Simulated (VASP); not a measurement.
# BIr (P-6m2) in VASP: further runs

Runs on BIr. Level: PBEsol. Tasks: single point.

Everything below comes from runs of VASP 6.6.1. Logs are shortened: lines on timing, memory, paths and dates and some standing lists are left out, and cuts for length are marked.

### 1 The cell of the first run

The structure is hexagonal, space group P-6m2 (No. 187). Conventional cell: a = 3.123 Å, b = 3.123 Å, c = 2.815 Å, α = 90.00°, β = 90.00°, γ = 120.00°. B (site symmetry -6m2) has 6 Ir at 2.29 Å and 2 B at 2.82 Å within 3.0 Å. Ir (site symmetry -6m2) has 6 B at 2.29 Å and 2 Ir at 2.82 Å within 3.0 Å.

### 2 Single point, PBEsol (strained)

File INCAR:

```
SYSTEM = BIr
ALGO = Fast
EDIFF = 1E-7
ENCUT = 520
GGA = PS
ISIF = 2
ISMEAR = 0
LASPH = .True.
LCHARG = .False.
LREAL = .False.
LWAVE = .False.
NBANDS = 13
NELM = 100
PREC = Accurate
SIGMA = 0.1
```

File KPOINTS:

```
k-points
0
Gamma
  15 15 16
  0 0 0
```

File POSCAR:

```
BIr
1.0
    3.1230281541      0.0000000000      0.0000000000
   -1.5615140771      2.7046217181      0.0000000000
    0.0000000000      0.0000000000      2.8154159581
B Ir
1 1
Direct
    0.3333333300      0.6666666700      0.5000000000
    0.0000000000      0.0000000000      0.0000000000
```

Potentials or basis: VASP PAW PBE potentials, release 64 (B, Ir).

Launch:

```console
cat potpaw_PBE.64/B/POTCAR potpaw_PBE.64/Ir/POTCAR > POTCAR
mpirun -np 1 vasp_std > vasp.out
```

OUTCAR:

```text
SYSTEM = BIr
   EDIFF = 1E-7
   ENCUT = 520
   GGA = PS
   ISIF = 2
   ISMEAR = 0
   LASPH = .True.
   LREAL = .False.
   NELM = 100
   PREC = Accurate

 ion  position               nearest neighbor table
   1  0.333  0.667  0.500-   2 2.29   2 2.29   2 2.29   2 2.29   2 2.29   2 2.29
   2  0.000  0.000  0.000-   1 2.29   1 2.29   1 2.29   1 2.29   1 2.29   1 2.29

  LATTYP: Found a hexagonal cell.
 ALAT       =     3.1230281541
 C/A-ratio  =     0.9015019459

  Lattice vectors:

 A1 = (   3.1230281541,   0.0000000000,   0.0000000000)
 A2 = (  -1.5615140771,   2.7046217181,   0.0000000000)
 A3 = (   0.0000000000,   0.0000000000,   2.8154159581)

Analysis of symmetry for initial positions (statically):
=====================================================================
 Subroutine PRICEL returns:
 Original cell was already a primitive cell.

 Routine SETGRP: Setting up the symmetry group for a
 hexagonal supercell.

 Subroutine GETGRP returns: Found 12 space group operations
 (whereof 12 operations were pure point group operations)
 out of a pool of 24 trial point group operations.

The static configuration has the point symmetry D_3h.

Analysis of symmetry for dynamics (positions and initial velocities):
=====================================================================
 Subroutine PRICEL returns:
 Original cell was already a primitive cell.

 Routine SETGRP: Setting up the symmetry group for a
 hexagonal supercell.

 Subroutine GETGRP returns: Found 12 space group operations
 (whereof 12 operations were pure point group operations)
 out of a pool of 24 trial point group operations.

The dynamic configuration has the point symmetry D_3h.

 Subroutine INISYM returns: Found 12 space group operations
 (whereof 12 operations are pure point group operations),
 and found     1 'primitive' translations

----------------------------------------------------------------------------------------

                                     Primitive cell

  volume of cell :      23.7807

  direct lattice vectors                    reciprocal lattice vectors
     3.123028154  0.000000000  0.000000000     0.320202045  0.184868737  0.000000000
    -1.561514077  2.704621718  0.000000000     0.000000000  0.369737473  0.000000000
     0.000000000  0.000000000  2.815415958     0.000000000  0.000000000  0.355187303

  length of vectors
     3.123028154  3.123028154  2.815415958     0.369737473  0.369737473  0.355187303

  position of ions in fractional coordinates (direct lattice)
     0.333333330  0.666666670  0.500000000
     0.000000000  0.000000000  0.000000000

  ion indices of the primitive-cell ions
   primitive index   ion index
                 1           1
                 2           2

----------------------------------------------------------------------------------------

 KPOINTS: k-points

Automatic generation of k-mesh.
 Grid dimensions read from file:
 generate k-points for:   15   15   16

 Generating k-lattice:

  Cartesian coordinates                     Fractional coordinates (reciprocal lattice)
     0.021346803  0.012324582  0.000000000     0.066666667  0.000000000  0.000000000
     0.000000000  0.024649165  0.000000000     0.000000000  0.066666667  0.000000000
     0.000000000  0.000000000  0.022199206     0.000000000  0.000000000  0.062500000

  Length of vectors
     0.024649165  0.024649165  0.022199206

  Shift w.r.t. Gamma in fractional coordinates (k-lattice)
     0.000000000  0.000000000  0.000000000

 Subroutine IBZKPT returns following result:
 ===========================================

 Found    243 irreducible k-points:

 Following reciprocal coordinates:
            Coordinates               Weight
  0.000000  0.000000  0.000000      1.000000
  0.066667 -0.000000  0.000000      6.000000
  0.133333  0.000000  0.000000      6.000000
  0.200000  0.000000  0.000000      6.000000
  0.266667  0.000000  0.000000      6.000000
  0.333333 -0.000000  0.000000      6.000000
[... 16 lines left out ...]
  0.333333  0.200000  0.000000     12.000000
  0.400000  0.200000  0.000000      6.000000
 [... further k-points ...]
   k-points           NKPTS =    243   k-points in BZ     NKDIM =    243   number of bands    NBANDS=     13
   number of dos      NEDOS =    301   number of ions     NIONS =      2
   total plane-waves  NPLWV =  13824
   dimension x,y,z NGX =    24 NGY =   24 NGZ =   24
   dimension x,y,z NGXF=    48 NGYF=   48 NGZF=   48
   ions per type =               1   1
   NGX,Y,Z   is equivalent  to a cutoff of  12.78, 12.78, 14.17 a.u.
   NGXF,Y,Z  is equivalent  to a cutoff of  25.55, 25.55, 28.34 a.u.
 SYSTEM =  BIr
   PREC   = accura    normal or accurate (medium, high low for compatibility)
   ISTART =      0    job   : 0-new  1-cont  2-samecut
   ICHARG =      2    charge: 1-file 2-atom 10-const
   ISPIN  =      1    spin polarized calculation?
   LNONCOLLINEAR =      F non collinear calculations
   LSORBIT =      F    spin-orbit coupling
   LASPH  =      T    aspherical Exc in radial PAW
   ENCUT  =  520.0 eV  38.22 Ry    6.18 a.u.   5.81  5.81  5.23*2*pi/ulx,y,z
   NELM   =    100;   NELMIN=  2; NELMDL= -5     # of ELM steps
   EDIFF  = 0.1E-06   stopping-criterion for ELM
   LREAL  =      F    real-space projection
   EDIFFG = 0.1E-05   stopping-criterion for IOM
   NSW    =      0    number of steps for IOM
   IBRION =     -1    ionic relax: 0-MD 1-quasi-New 2-CG
   NFREE  =      0    steps in history (QN), initial steepest desc. (CG)
   ISIF   =      2    stress and relaxation
   ISYM   =      2    0-nonsym 1-usesym 2-fastsym
   POTIM  = 0.5000    time-step for ionic-motion
   TEBEG  =    0.0;   TEEND  =   0.0 temperature during run
   PSTRESS=    0.0 pullay stress
   NELECT =      12.0000    total number of electrons
   NUPDOWN=      -1.0000    fix difference up-down
   EMIN   =  10.00;   EMAX   =-10.00  energy-range for DOS
   EFERMI =   0.00;   METHOD = LEGACY
   ISMEAR =     0;   SIGMA  =   0.10  broadening in eV -4-tet -1-fermi 0-gaus
   EFERMI_NEDOS =   21; number of points for ismear=-14 and -15
   IALGO  =     68    algorithm
   IMIX   =      4    mixing-type and parameters
     AMIX     =   0.40;   BMIX     =  1.00
     AMIX_MAG =   1.60;   BMIX_MAG =  1.00
  volume/ion in A,a.u.               =      11.89        80.24
  Fermi-wavevector in a.u.,A,eV,Ry     =   1.303348  2.462970 23.112419  1.698715
  Thomas-Fermi vector in A             =   2.434356
   LORBIT       =      0    0 simple, 1 ext, 2 COOP (PROOUT), +10 PAW based schemes
   GGA     = PS    functional components
   LHFCALC =     F    Hartree Fock is set to
   AEXX    =    0.0000 exact exchange contribution
   IVDW    =     0    specifies the selected vdW correction
   LEPSILON=     F    determine dielectric tensor
   LRPA    =     F    only Hartree local field effects (RPA)
 non-spin polarized calculation
 RMM-DIIS sequential band-by-band and
 Gauss-broadening in eV      SIGMA  =   0.10
  energy-cutoff  :      520.00
  volume of cell :       23.78
 maximum number of plane-waves:       652
 NGX is ok and might be reduce to    24
   NGX = 11   NGY = 11   NGZ = 11

 number of electron      11.9999999 magnetization

 Free energy of the ion-electron system (eV)
  ---------------------------------------------------
  ext. energy  EPLUGINS =         0.00000000
  ---------------------------------------------------
  free energy    TOTEN  =       -17.03926395 eV

  energy without entropy =      -17.03440770  energy(sigma->0) =      -17.03683583

 E-fermi :   7.7580     XC(G=0): -12.7741

 val. band max:        7.6864819574   @ k =   0.3333   0.2667   0.4375
 cond. band min:       7.7587472381   @ k =   0.2667   0.2667   0.3125
 fundamental gap:      0.0722652807
 Fermi energy:         7.7579800320

 k-point     1 :       0.0000    0.0000    0.0000
  band No.  band energies     occupation
      1      -4.5637      2.00000
      2       2.1678      2.00000
      3       3.3869      2.00000
      4       3.3869      2.00000
      5       6.7134      2.00000
      6       6.7134      2.00000
      7      10.2741      0.00000
      8      13.1277      0.00000
      9      13.1277      0.00000
     10      15.8164      0.00000
     11      21.1184      0.00000
     12      21.1709      0.00000
     13      21.1709      0.00000

 k-point     2 :       0.0667   -0.0000    0.0000
  band No.  band energies     occupation
      1      -4.4674      2.00000
      2       2.1812      2.00000
      3       3.3119      2.00000
      4       3.4709      2.00000
      5       6.5101      2.00000
      6       6.6977      2.00000
      7      10.5505      0.00000
      8      12.8354      0.00000
      9      12.9451      0.00000
     10      16.0626      0.00000
     11      20.2705      0.00000
     12      21.4435      0.00000
     13      22.1798      0.00000

 k-point     3 :       0.1333    0.0000    0.0000
  band No.  band energies     occupation
      1      -4.1845      2.00000
      2       2.1889      2.00000
      3       3.1403      2.00000
      4       3.7186      2.00000
      5       6.0466      2.00000
      6       6.6539      2.00000
      7      11.2225      0.00000
      8      12.0800      0.00000
      9      12.4583      0.00000
     10      16.6847      0.00000
     11      19.7478      0.00000
     12      22.1914      0.00000
     13      22.9726      0.00000
[... 305 lines left out ...]
 k-point    23 :       0.3333    0.2000    0.0000
  band No.  band energies     occupation
      1      -1.0641      2.00000
      2       0.8962      2.00000
      3       3.0598      2.00000
      4       4.4227      2.00000
      5       5.9778      2.00000
      6       6.3168      2.00000
      7       7.4038      2.00000
      8       8.9377      0.00000
      9      14.8726      0.00000
     10      19.5237      0.00000
     11      20.4964      0.00000
     12      22.3181      0.00000
     13      25.4888      0.00000

 k-point    24 :       0.4000    0.2000    0.0000
  band No.  band energies     occupation
      1      -0.8002      2.00000
      2       0.7624      2.00000
      3       3.0208      2.00000
      4       4.3863      2.00000
      5       5.9399      2.00000
      6       6.5880      2.00000
      7       7.1385      2.00000
      8       8.7423      0.00000
      9      15.0069      0.00000
     10      19.6331      0.00000
     11      20.3691      0.00000
     12      22.4278      0.00000
     13      25.6393      0.00000

 [... further k-points ...]
[... 5 lines left out ...]
  --------------------------------------------------------------------------------------
  -------------------------------------------------------------------------------------
  Total       -3.6805844     -3.6805844     -5.5026951      0.0000000      0.0000000      0.0000000
  in kB     -247.9718379   -247.9718379   -370.7328175      0.0000000      0.0000000      0.0000000
  external PRESSURE =    -288.8921644 kB  Pullay stress =       0.0000000 kB

 VOLUME and BASIS-vectors are now :
 -----------------------------------------------------------------------------
  energy-cutoff  :      520.00
  volume of cell :       23.78
      direct lattice vectors                 reciprocal lattice vectors
     3.123028154  0.000000000  0.000000000     0.320202045  0.184868737  0.000000000
    -1.561514077  2.704621718  0.000000000     0.000000000  0.369737473  0.000000000
     0.000000000  0.000000000  2.815415958     0.000000000  0.000000000  0.355187303

 POSITION                                       TOTAL-FORCE (eV/Angst)
 -----------------------------------------------------------------------------------
     -0.00000      1.80308      1.40771         0.000000      0.000000      0.000000
      0.00000      0.00000      0.00000        -0.000000      0.000000      0.000000
 -----------------------------------------------------------------------------------
    total drift:                                0.000001     -0.000000      0.000000

  FREE ENERGIE OF THE ION-ELECTRON SYSTEM (eV)
  ---------------------------------------------------
  free  energy   TOTEN  =       -17.0392639522 eV

  energy  without entropy=      -17.0344077038  energy(sigma->0) =      -17.03683583
```

It took 42 s on 1 thread of Intel Xeon Platinum 8259CL at 2.50GHz (Skylake/Cascade Lake), shared host; peak memory 0.2 GiB.

Results:

```yaml
Free_energy: -17.0393 eV
Pressure: -28.9 GPa
Band_gap_on_the_k_mesh: zero (band 6 reaches 7.85 eV, above the bottom of band 7 at 6.92 eV)
```

Levels at points of the mesh, in eV from the Fermi level:
| k point | band 4 | band 5 | band 6 | band 7 | band 8 | band 9 |
| --- | --- | --- | --- | --- | --- | --- |
| (0.00, 0.00, 0.00) | -4.37 | -1.04 | -1.04 | 2.52 | 5.37 | 5.37 |
| (0.00, 0.00, 0.50) | -3.88 | -2.95 | -2.95 | 1.17 | 4.65 | 4.65 |

Caveat: the cell differs from its parent crystal (strained); the PAW data sets were made with another functional, which shifts forces and pressure a little; spin-orbit coupling is left out, which moves the levels of the heavy elements.

### 3 Single point, PBEsol (strained)

File INCAR:

```
SYSTEM = BIr
PREC = Accurate
ENCUT = 520
EDIFF = 1E-6
ISMEAR = 0
SIGMA = 0.1
LREAL = .False.
LASPH = .True.
NELM = 80
ALGO = Normal
ISIF = 2
LWAVE = .False.
LCHARG = .True.
GGA = PS
LELF = .True.
LVHAR = .True.
NBANDS = 13
```

File KPOINTS:

```
Automatic mesh
0
Gamma
  15 15 16
  0 0 0
```

File POSCAR:

```
BIr
1.0
    3.2281634093      0.0000000000      0.0000000000
   -1.6140817047      2.7956715200      0.0000000000
    0.0000000000      0.0000000000      2.7061077579
B Ir
1 1
Direct
    0.3333333300      0.6666666700      0.5000000000
    0.0000000000      0.0000000000      0.0000000000
```

Potentials or basis: VASP PAW PBE potentials, release 64 (B, Ir).

Launch:

```console
cat potpaw_PBE.64/B/POTCAR potpaw_PBE.64/Ir/POTCAR > POTCAR
mpirun -np 1 vasp_std > vasp.out
```

Run time: 30 s. Hardware: 1 thread of Intel Xeon Platinum 8259CL at 2.50GHz (Skylake/Cascade Lake), shared host; peak memory 0.2 GiB.

It converged, with:

| Property | Result |
| --- | --- |
| Free energy | -16.9206 eV |
| Pressure | -29.6 GPa |
| Band gap on the k mesh | zero (band 6 reaches 7.46 eV, above the bottom of band 7 at 6.20 eV) |

Stress tensor (GPa, compression positive):
```
-33.83   0.00   0.00
  0.00 -33.83   0.00
  0.00   0.00 -21.12
```

Levels at points of the mesh, in eV from the Fermi level:
```csv
k point,band 4,band 5,band 6,band 7,band 8,band 9
"(0.00, 0.00, 0.00)",-4.26,-0.50,-0.50,3.87,5.44,5.44
"(0.00, 0.00, 0.50)",-3.92,-2.55,-2.55,2.45,4.71,4.71
```

Caveat: the cell differs from its parent crystal (strained); the PAW data sets were made with another functional, which shifts forces and pressure a little; spin-orbit coupling is left out, which moves the levels of the heavy elements.

### 4 Single point, PBEsol (strained)

File INCAR:

```
ALGO = Normal
EDIFF = 1E-7
ENCUT = 520
GGA = PS
ISIF = 2
ISMEAR = 0
LASPH = T
LCHARG = T
LELF = T
LREAL = F
LVHAR = T
LWAVE = F
NBANDS = 13
NELM = 100
PREC = Accurate
SIGMA = 0.1
```

File KPOINTS:

```
k-points
0
Gamma
  15 15 16
```

File POSCAR:

```
BIr
1.0
    3.2044045452      0.0000000000      0.0000000000
   -1.6022022726      2.7750957401      0.0000000000
    0.0000000000      0.0000000000      2.7660867134
B Ir
1 1
Direct
    0.3333333300      0.6666666700      0.5000000000
    0.0000000000      0.0000000000      0.0000000000
```

Potentials or basis: VASP PAW PBE potentials, release 64 (B, Ir).

Launch:

```console
cat potpaw_PBE.64/B/POTCAR potpaw_PBE.64/Ir/POTCAR > POTCAR
mpirun -np 1 vasp_std > vasp.out
```

OUTCAR:

```text
EDIFF = 1E-7
   ENCUT = 520
   GGA = PS
   ISIF = 2
   ISMEAR = 0
   LASPH = T
   LREAL = F
   NELM = 100
   PREC = Accurate

 ion  position               nearest neighbor table
   1  0.333  0.667  0.500-   2 2.31   2 2.31   2 2.31   2 2.31   2 2.31   2 2.31
   2  0.000  0.000  0.000-   1 2.31   1 2.31   1 2.31   1 2.31   1 2.31   1 2.31

  LATTYP: Found a hexagonal cell.
 ALAT       =     3.2044045452
 C/A-ratio  =     0.8632139527

  Lattice vectors:

[... 561 lines left out ...]
      6       5.9194      2.00000
      7       6.3740      2.00000
      8       8.1462      0.00000
      9      14.5373      0.00000
     10      19.0367      0.00000
     11      19.6752      0.00000
     12      21.7987      0.00000
     13      25.6176      0.00000

 [... further k-points ...]
[... 5 lines left out ...]
  --------------------------------------------------------------------------------------
  -------------------------------------------------------------------------------------
  Total       -5.0901542     -5.0901542     -4.9725763      0.0000000     -0.0000000      0.0000000
  in kB     -331.5510584   -331.5510584   -323.8925315      0.0000000     -0.0000000      0.0000000
  external PRESSURE =    -328.9982161 kB  Pullay stress =       0.0000000 kB

 VOLUME and BASIS-vectors are now :
 -----------------------------------------------------------------------------
  energy-cutoff  :      520.00
  volume of cell :       24.60
      direct lattice vectors                 reciprocal lattice vectors
     3.204404545  0.000000000  0.000000000     0.312070460  0.180173964  0.000000000
    -1.602202273  2.775095740  0.000000000     0.000000000  0.360347928  0.000000000
     0.000000000  0.000000000  2.766086713     0.000000000  0.000000000  0.361521566

 POSITION                                       TOTAL-FORCE (eV/Angst)
 -----------------------------------------------------------------------------------
     -0.00000      1.85006      1.38304         0.000000     -0.000000      0.000000
      0.00000      0.00000      0.00000        -0.000000      0.000000      0.000000
 -----------------------------------------------------------------------------------
    total drift:                                0.000001     -0.000000     -0.000000

  FREE ENERGIE OF THE ION-ELECTRON SYSTEM (eV)
  ---------------------------------------------------
  free  energy   TOTEN  =       -16.9062531443 eV

  energy  without entropy=      -16.9025427392  energy(sigma->0) =      -16.90439794
```

stdout:

```text
POSCAR found type information on POSCAR B Ir
 POSCAR found :  2 types and       2 ions
 scaLAPACK will be used
 -----------------------------------------------------------------------------
|                                                                             |
|                                                                             |
|     You enforced a specific xc type in the INCAR file but a different       |
|     I HOPE YOU KNOW WHAT YOU ARE DOING!                                     |
|                                                                             |
 -----------------------------------------------------------------------------

 LDA part: xc-table for (Slater+PW92), standard interpolation
 POSCAR, INCAR and KPOINTS ok, starting setup
 FFT: planning ... GRIDC
 FFT: planning ... GRID_SOFT
 FFT: planning ... GRID
 WAVECAR not read
 entering main loop
```

It took 34 s on 1 thread of Intel Xeon Platinum 8259CL at 2.50GHz (Skylake/Cascade Lake), shared host; peak memory 0.21 GiB.

What came out:

```yaml
Free_energy: -16.9063 eV
Pressure: -32.9 GPa
Band_gap_on_the_k_mesh: zero (band 6 reaches 7.37 eV, above the bottom of band 7 at 6.29 eV)
```

Levels at points of the mesh, in eV from the Fermi level:
```csv
k point,band 2,band 3,band 4,band 5,band 6,band 7,band 8,band 9,band 10,band 11
"(0.00, 0.00, 0.00)",-5.29,-4.20,-4.20,-0.73,-0.73,3.30,5.34,5.34,7.69,13.00
"(0.00, 0.00, 0.50)",-6.88,-3.82,-3.82,-2.65,-2.65,1.87,4.66,4.66,9.60,12.19
```

Caveat: the cell differs from its parent crystal (strained); the PAW data sets were made with another functional, which shifts forces and pressure a little; spin-orbit coupling is left out, which moves the levels of the heavy elements.

### 5 The runs side by side

| cell | gap on the mesh (eV) | pressure (GPa) |
| --- | --- | --- |
| a = 3.123, b = 3.123, c = 2.815 Å, angles 90.0, 90.0, 120.0°, 2 atoms | none | -28.9 |
| a = 3.228, b = 3.228, c = 2.706 Å, angles 90.0, 90.0, 120.0°, 2 atoms | none | -29.6 |
| a = 3.204, b = 3.204, c = 2.766 Å, angles 90.0, 90.0, 120.0°, 2 atoms | none | -32.9 |

Alike in all rows: task single point; level PBEsol; potentials or basis VASP PAW PBE potentials, release 64 (B, Ir); no spin polarisation; k mesh 15 × 15 × 16; cutoff (eV) 520; smearing gaussian 0.1 eV.

Caveats: the PAW data sets were made with another functional, which shifts forces and pressure a little; spin-orbit coupling is left out, which moves the levels of the heavy elements.

Absolute energies hang on the potentials; compare differences alone.
